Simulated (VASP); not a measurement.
# YNi2B2C (I4/mmm) in VASP: a series of runs

YNi2B2C is run at these levels: PBEsol; tasks: single point, relaxation of shape and atoms at fixed volume.

Program: VASP 6.6.1. These are calculated values, not measurements. Logs are shortened: lines on timing, memory, paths and dates and some standing lists are left out, and cuts for length are marked.

## Step 1: The cell of the first run

The structure is tetragonal, space group I4/mmm (No. 139). Conventional cell: a = 3.536 Å, b = 3.536 Å, c = 10.433 Å, α = 90.00°, β = 90.00°, γ = 90.00°. Within 3.3 Å of Y (site symmetry 4/mmm) lie 4 C at 2.50 Å and 8 B at 2.92 Å and 8 Ni at 3.15 Å. Ni (site symmetry -4m2) has 4 B at 2.09 Å and 4 Ni at 2.50 Å within 2.8 Å. Within 2.0 Å of B (site symmetry 4mm) lie 1 C at 1.50 Å. C (site symmetry 4/mmm) has 2 B at 1.50 Å within 2.0 Å.

## Step 2: Single point, PBEsol (10.87 Å³/atom)

Contents of INCAR:

```
SYSTEM = YNi2B2C
PREC = Accurate ; ENCUT = 600
EDIFF = 1E-6 ; ISMEAR = 0
SIGMA = 0.1 ; LREAL = .FALSE.
LASPH = .TRUE. ; NELM = 120
ALGO = Normal ; ISIF = 2
LWAVE = .FALSE. ; LCHARG = .TRUE.
GGA = PS ; LELF = .TRUE.
LVHAR = .TRUE. ; NBANDS = 30
GGA_COMPAT = .FALSE.
```

Contents of KPOINTS:

```
Automatic mesh
0
G
  14 14 14
  0 0 0
```

Contents of POSCAR:

```
YNi2B2C
1.0
   -1.7680385407      1.7680385407      5.2166963354
    1.7680385407     -1.7680385407      5.2166963354
    1.7680385407      1.7680385407     -5.2166963354
Y Ni B C
1 2 2 1
Direct
    0.5000000000      0.5000000000      0.0000000000
    0.7500000000      0.2500000000      0.5000000000
    0.2500000000      0.7500000000      0.5000000000
    0.1438808749      0.1438808749      0.0000000000
    0.8561191251      0.8561191251      0.0000000000
    0.0000000000      0.0000000000      0.0000000000
```

Potentials or basis: VASP PAW PBE potentials, release 64 (Y_sv, Ni, B, C).

On the command line:

```sh
cat potpaw_PBE.64/Y_sv/POTCAR potpaw_PBE.64/Ni/POTCAR potpaw_PBE.64/B/POTCAR potpaw_PBE.64/C/POTCAR > POTCAR
mpirun -np 1 vasp_std > vasp.out
```

OUTCAR:

```text
SYSTEM = YNi2B2C
   PREC = Accurate
   ENCUT = 600
   EDIFF = 1E-6
   ISMEAR = 0
   LREAL = .FALSE.
   LASPH = .TRUE.
   NELM = 120
   ISIF = 2
   GGA = PS

 ion  position               nearest neighbor table
   1  0.500  0.500  0.000-   6 2.50   6 2.50   6 2.50   6 2.50   4 2.92   4 2.92   5 2.92   4 2.92
                             5 2.92   4 2.92   5 2.92   5 2.92   3 3.15   2 3.15   3 3.15   3 3.15
   2  0.750  0.250  0.500-   5 2.09   4 2.09   5 2.09   4 2.09   3 2.50   3 2.50   3 2.50   3 2.50
                             1 3.15   1 3.15   1 3.15   1 3.15
   3  0.250  0.750  0.500-   5 2.09   4 2.09   5 2.09   4 2.09   2 2.50   2 2.50   2 2.50   2 2.50
                             1 3.15   1 3.15   1 3.15   1 3.15
   4  0.144  0.144  0.000-   6 1.50   3 2.09   2 2.09   2 2.09   3 2.09   1 2.92   1 2.92   1 2.92
                             1 2.92
   5  0.856  0.856  0.000-   6 1.50   3 2.09   2 2.09   2 2.09   3 2.09   1 2.92   1 2.92   1 2.92
                             1 2.92
   6  0.000  0.000  0.000-   4 1.50   5 1.50   1 2.50   1 2.50   1 2.50   1 2.50

  LATTYP: Found a body centered tetragonal cell.
 ALAT       =     3.5360770814
 C/A-ratio  =     2.9505557799

  Lattice vectors:

 A1 = (  -1.7680385407,   1.7680385407,   5.2166963354)
 A2 = (   1.7680385407,  -1.7680385407,   5.2166963354)
 A3 = (   1.7680385407,   1.7680385407,  -5.2166963354)

Analysis of symmetry for initial positions (statically):
=====================================================================
 Subroutine PRICEL returns:
 Original cell was already a primitive cell.

 Routine SETGRP: Setting up the symmetry group for a
 body centered tetragonal supercell.

 Subroutine GETGRP returns: Found 16 space group operations
 (whereof 16 operations were pure point group operations)
 out of a pool of 16 trial point group operations.

The static configuration has the point symmetry D_4h.

Analysis of symmetry for dynamics (positions and initial velocities):
=====================================================================
 Subroutine PRICEL returns:
 Original cell was already a primitive cell.

 Routine SETGRP: Setting up the symmetry group for a
 body centered tetragonal supercell.

 Subroutine GETGRP returns: Found 16 space group operations
 (whereof 16 operations were pure point group operations)
 out of a pool of 16 trial point group operations.

The dynamic configuration has the point symmetry D_4h.

 Subroutine INISYM returns: Found 16 space group operations
 (whereof 16 operations are pure point group operations),
 and found     1 'primitive' translations

----------------------------------------------------------------------------------------

                                     Primitive cell

  volume of cell :      65.2287

  direct lattice vectors                    reciprocal lattice vectors
    -1.768038541  1.768038541  5.216696335     0.000000000  0.282799265  0.095846100
     1.768038541 -1.768038541  5.216696335     0.282799265  0.000000000  0.095846100
     1.768038541  1.768038541 -5.216696335     0.282799265  0.282799265  0.000000000

  length of vectors
     5.784966830  5.784966830  5.784966830     0.298599898  0.298599898  0.399938556

  position of ions in fractional coordinates (direct lattice)
     0.500000000  0.500000000  0.000000000
     0.750000000  0.250000000  0.500000000
     0.250000000  0.750000000  0.500000000
     0.143880875  0.143880875  0.000000000
     0.856119125  0.856119125  0.000000000
     0.000000000  0.000000000  0.000000000

  ion indices of the primitive-cell ions
   primitive index   ion index
                 1           1
                 2           2
                 3           3
                 4           4
                 5           5
                 6           6

----------------------------------------------------------------------------------------

 KPOINTS: Automatic mesh

Automatic generation of k-mesh.
 Grid dimensions read from file:
 generate k-points for:   14   14   14

 Generating k-lattice:

  Cartesian coordinates                     Fractional coordinates (reciprocal lattice)
     0.000000000  0.020199948  0.006846150     0.071428571 -0.000000000  0.000000000
     0.020199948  0.000000000  0.006846150    -0.000000000  0.071428571  0.000000000
     0.020199948  0.020199948  0.000000000     0.000000000  0.000000000  0.071428571

  Length of vectors
     0.021328564  0.021328564  0.028567040

  Shift w.r.t. Gamma in fractional coordinates (k-lattice)
     0.000000000  0.000000000  0.000000000

 Subroutine IBZKPT returns following result:
 ===========================================

 Found    244 irreducible k-points:

 Following reciprocal coordinates:
            Coordinates               Weight
  0.000000  0.000000  0.000000      1.000000
  0.071429  0.000000  0.000000      8.000000
  0.142857 -0.000000  0.000000      8.000000
  0.214286  0.000000 -0.000000      8.000000
  0.285714 -0.000000  0.000000      8.000000
  0.357143  0.000000 -0.000000      8.000000
[... 16 lines left out ...]
  0.214286  0.142857  0.000000     16.000000
  0.285714  0.142857 -0.000000     16.000000
 [... further k-points ...]
   k-points           NKPTS =    244   k-points in BZ     NKDIM =    244   number of bands    NBANDS=     30
   number of dos      NEDOS =    301   number of ions     NIONS =      6
   total plane-waves  NPLWV = 110592
   dimension x,y,z NGX =    48 NGY =   48 NGZ =   48
   dimension x,y,z NGXF=    96 NGYF=   96 NGZF=   96
   ions per type =               1   2   2   1
   NGX,Y,Z   is equivalent  to a cutoff of  13.79, 13.79, 13.79 a.u.
   NGXF,Y,Z  is equivalent  to a cutoff of  27.59, 27.59, 27.59 a.u.
 SYSTEM =  YNi2B2C
   PREC   = accura    normal or accurate (medium, high low for compatibility)
   ISTART =      0    job   : 0-new  1-cont  2-samecut
   ICHARG =      2    charge: 1-file 2-atom 10-const
   ISPIN  =      1    spin polarized calculation?
   LNONCOLLINEAR =      F non collinear calculations
   LSORBIT =      F    spin-orbit coupling
   LASPH  =      T    aspherical Exc in radial PAW
   ENCUT  =  600.0 eV  44.10 Ry    6.64 a.u.  11.55 11.55 11.55*2*pi/ulx,y,z
   NELM   =    120;   NELMIN=  2; NELMDL= -5     # of ELM steps
   EDIFF  = 0.1E-05   stopping-criterion for ELM
   LREAL  =      F    real-space projection
   EDIFFG = 0.1E-04   stopping-criterion for IOM
   NSW    =      0    number of steps for IOM
   IBRION =     -1    ionic relax: 0-MD 1-quasi-New 2-CG
   NFREE  =      0    steps in history (QN), initial steepest desc. (CG)
   ISIF   =      2    stress and relaxation
   ISYM   =      2    0-nonsym 1-usesym 2-fastsym
   POTIM  = 0.5000    time-step for ionic-motion
   TEBEG  =    0.0;   TEEND  =   0.0 temperature during run
   PSTRESS=    0.0 pullay stress
   NELECT =      41.0000    total number of electrons
   NUPDOWN=      -1.0000    fix difference up-down
   EMIN   =  10.00;   EMAX   =-10.00  energy-range for DOS
   EFERMI =   0.00;   METHOD = LEGACY
   ISMEAR =     0;   SIGMA  =   0.10  broadening in eV -4-tet -1-fermi 0-gaus
   EFERMI_NEDOS =   21; number of points for ismear=-14 and -15
   IALGO  =     38    algorithm
   IMIX   =      4    mixing-type and parameters
     AMIX     =   0.40;   BMIX     =  1.00
     AMIX_MAG =   1.60;   BMIX_MAG =  1.00
  volume/ion in A,a.u.               =      10.87        73.36
  Fermi-wavevector in a.u.,A,eV,Ry     =   1.402350  2.650057 26.757024  1.966586
  Thomas-Fermi vector in A             =   2.525121
   LORBIT       =      0    0 simple, 1 ext, 2 COOP (PROOUT), +10 PAW based schemes
   GGA     = PS    functional components
   LHFCALC =     F    Hartree Fock is set to
   AEXX    =    0.0000 exact exchange contribution
   IVDW    =     0    specifies the selected vdW correction
   LEPSILON=     F    determine dielectric tensor
   LRPA    =     F    only Hartree local field effects (RPA)
 non-spin polarized calculation
 Gauss-broadening in eV      SIGMA  =   0.10
  energy-cutoff  :      600.00
  volume of cell :       65.23
 maximum number of plane-waves:      2190
 NGX is ok and might be reduce to    48
   NGX = 23   NGY = 23   NGZ = 23

 number of electron      41.0000002 magnetization

 Free energy of the ion-electron system (eV)
  ---------------------------------------------------
  ext. energy  EPLUGINS =         0.00000000
  ---------------------------------------------------
  free energy    TOTEN  =       -46.13552431 eV

  energy without entropy =      -46.11819526  energy(sigma->0) =      -46.12685979

 E-fermi :   7.1040     XC(G=0): -12.2082

 val. band max:        7.1034629584   @ k =   0.2143   0.2143   0.0714
 cond. band min:       7.1052925138   @ k =   0.5000   0.2857   0.0714
 fundamental gap:      0.0018295554
 Fermi energy:         7.1040249022

 k-point     1 :       0.0000    0.0000    0.0000
  band No.  band energies     occupation
      1     -34.9718      2.00000
      2     -15.0810      2.00000
      3     -14.9414      2.00000
      4     -14.9414      2.00000
      5      -6.4478      2.00000
      6      -1.6663      2.00000
[... 22 lines left out ...]
     29      13.4910      0.00000
     30      13.8585      0.00000

 k-point     2 :       0.0714    0.0000    0.0000
  band No.  band energies     occupation
      1     -34.9703      2.00000
      2     -15.0781      2.00000
      3     -14.9704      2.00000
      4     -14.9379      2.00000
      5      -6.3875      2.00000
      6      -1.7658      2.00000
[... 22 lines left out ...]
     29      13.7114      0.00000
     30      13.8343      0.00000

 k-point     3 :       0.1429   -0.0000    0.0000
  band No.  band energies     occupation
      1     -34.9658      2.00000
      2     -15.0701      2.00000
      3     -15.0501      2.00000
      4     -14.9279      2.00000
      5      -6.2156      2.00000
      6      -1.8733      2.00000
[... 682 lines left out ...]
     29      13.4149      0.00000
     30      14.6423      0.00000

 k-point    24 :       0.2857    0.1429   -0.0000
  band No.  band energies     occupation
      1     -34.9463      2.00000
      2     -15.2592      2.00000
      3     -15.0365      2.00000
      4     -14.9913      2.00000
      5      -5.5872      2.00000
      6      -2.1357      2.00000
[... 22 lines left out ...]
     29      13.4687      0.00000
     30      14.9237      0.00000

 [... further k-points ...]

------------------------ aborting loop because EDIFF is reached ----------------------------------------

  FORCE on cell =-STRESS in cart. coord.  units (eV):
  Direction    XX          YY          ZZ          XY          YZ          ZX
  --------------------------------------------------------------------------------------
  -------------------------------------------------------------------------------------
  Total       -2.1661488     -2.1661488     -2.2133649      0.0000000      0.0000000     -0.0000000
  in kB      -53.2059076    -53.2059076    -54.3656513      0.0000000      0.0000000     -0.0000000
  external PRESSURE =     -53.5924889 kB  Pullay stress =       0.0000000 kB

 VOLUME and BASIS-vectors are now :
 -----------------------------------------------------------------------------
  energy-cutoff  :      600.00
  volume of cell :       65.23
      direct lattice vectors                 reciprocal lattice vectors
    -1.768038541  1.768038541  5.216696335     0.000000000  0.282799265  0.095846100
     1.768038541 -1.768038541  5.216696335     0.282799265  0.000000000  0.095846100
     1.768038541  1.768038541 -5.216696335     0.282799265  0.282799265  0.000000000

 POSITION                                       TOTAL-FORCE (eV/Angst)
 -----------------------------------------------------------------------------------
      0.00000      0.00000      5.21670        -0.000000     -0.000000      0.000000
      0.00000      1.76804      2.60835        -0.000000     -0.000000      0.000000
      1.76804      0.00000      2.60835        -0.000000     -0.000000      0.000000
      0.00000      0.00000      1.50117        -0.000000     -0.000000      0.022848
      0.00000      0.00000      8.93223         0.000000      0.000000     -0.022848
      0.00000      0.00000      0.00000        -0.000000     -0.000000      0.000000
 -----------------------------------------------------------------------------------
    total drift:                                0.000000     -0.000000      0.000000

  FREE ENERGIE OF THE ION-ELECTRON SYSTEM (eV)
  ---------------------------------------------------
  free  energy   TOTEN  =       -46.1355243139 eV

  energy  without entropy=      -46.1181952561  energy(sigma->0) =      -46.12685979
```

Wall time 29 min (1 thread of AMD EPYC 9755, shared host); peak memory 0.8 GiB.

What came out:

```yaml
Free_energy: -46.1355 eV
Pressure: -5.4 GPa
Largest_force: 0.023 eV/Å
Band_gap_on_the_k_mesh: zero (an odd number of electrons rules out a gap without spin polarisation)
```

Forces in eV/Å, atoms in the order of the input:
```
Y    0.000  0.000  0.000
Ni   0.000  0.000  0.000
Ni   0.000  0.000  0.000
B    0.000  0.000  0.023
B    0.000  0.000 -0.023
C    0.000  0.000  0.000
```

Stress tensor (GPa, compression positive):
```
-5.32  0.00  0.00
 0.00 -5.32  0.00
 0.00  0.00 -5.44
```

Caveat: the cell stands under tension; the PAW data sets were made with another functional, which shifts forces and pressure a little; an odd number of electrons without spin polarisation forces a metal; a magnetic or distorted state may lie lower.

## Step 3: Relaxation of shape and atoms at fixed volume, PBEsol (9.60 Å³/atom)

This run uses another cell than the first one, of 9.60 Å³/atom.

Contents of INCAR:

```
SYSTEM = YNi2B2C
PREC = Accurate
ENCUT = 600
EDIFF = 1E-7
ISMEAR = 0
SIGMA = 0.1
LREAL = .FALSE.
LASPH = .TRUE.
NELM = 120
ALGO = Normal
ISIF = 4
LWAVE = .FALSE.
LCHARG = .FALSE.
GGA = PS
IBRION = 2
NSW = 50
EDIFFG = -0.01
GGA_COMPAT = .FALSE.
NELMIN = 4
```

Contents of KPOINTS:

```
regular mesh
0
G
  14 14 14
  0 0 0
```

Contents of POSCAR:

```
YNi2B2C
1.0
   -1.6983772634      1.6983772634      4.9947625398
    1.6983772634     -1.6983772634      4.9947625398
    1.6983772634      1.6983772634     -4.9947625398
Y Ni B C
1 2 2 1
Direct
    0.5000000000      0.5000000000      0.0000000000
    0.7500000000      0.2500000000      0.5000000000
    0.2500000000      0.7500000000      0.5000000000
    0.1458030880      0.1458030880      0.0000000000
    0.8541969120      0.8541969120      0.0000000000
    0.0000000000      0.0000000000      0.0000000000
```

Potentials or basis: VASP PAW PBE potentials, release 64 (Y_sv, Ni, B, C).

On the command line:

```sh
cat potpaw_PBE.64/Y_sv/POTCAR potpaw_PBE.64/Ni/POTCAR potpaw_PBE.64/B/POTCAR potpaw_PBE.64/C/POTCAR > POTCAR
mpirun -np 1 vasp_std > vasp.out
```

Run time: 81 min. Hardware: 1 thread of Oxide Virtual Turin-like, shared host; peak memory 0.74 GiB.

It converged, with:

```
Free energy               : -45.7905 eV
Energy gained by relaxing : 0.3 meV/atom
Ionic steps               : 5
Pressure after relaxing   : 22.9 GPa
Band gap on the k mesh    : zero (an odd number of electrons rules out a gap without spin polarisation)
```

The path:
```csv
step,energy change (eV),largest force (eV/Å),pressure (GPa),volume (Å³)
1,0.0000,0.1938,23.05,57.63
2,0.0002,0.1768,22.79,57.63
3,-0.0009,0.0142,22.90,57.63
4,-0.0014,0.0092,22.89,57.63
5,-0.0017,0.0001,22.85,57.63
```

Final structure:
```yaml
crystal:
  lattice:
    - [-1.70178, 1.70178, 4.97483]
    - [1.70178, -1.70178, 4.97483]
    - [1.70178, 1.70178, -4.97483]
  atoms:
    - { symbol: Y, position: [0.50000, 0.50000, 0.00000] }
    - { symbol: Ni, position: [0.75000, 0.25000, 0.50000] }
    - { symbol: Ni, position: [0.25000, 0.75000, 0.50000] }
    - { symbol: B, position: [0.14685, 0.14685, 0.00000] }
    - { symbol: B, position: [0.85315, 0.85315, 0.00000] }
    - { symbol: C, position: [0.00000, 0.00000, 0.00000] }
```

Levels at points of the mesh, in eV from the Fermi level:
```
           k point  band 18  band 19  band 20  band 21  band 22  band 23
(0.00, 0.00, 0.00)    -1.17    -1.00    -1.00    -0.77    -0.66     0.74
(0.50, 0.00, 0.00)    -2.47    -2.41    -1.88     1.05     1.65     2.90
(0.50, 0.50, 0.00)    -2.01    -1.77    -1.77    -1.02    -0.06     1.91
(0.50, 0.50, 0.50)    -1.49    -1.43    -0.66     0.28     2.31     2.31
```

Caveat: the PAW data sets were made with another functional, which shifts forces and pressure a little; an odd number of electrons without spin polarisation forces a metal; a magnetic or distorted state may lie lower. Spin polarisation is off, so any magnetic state and its effect on volume and gap are missing.
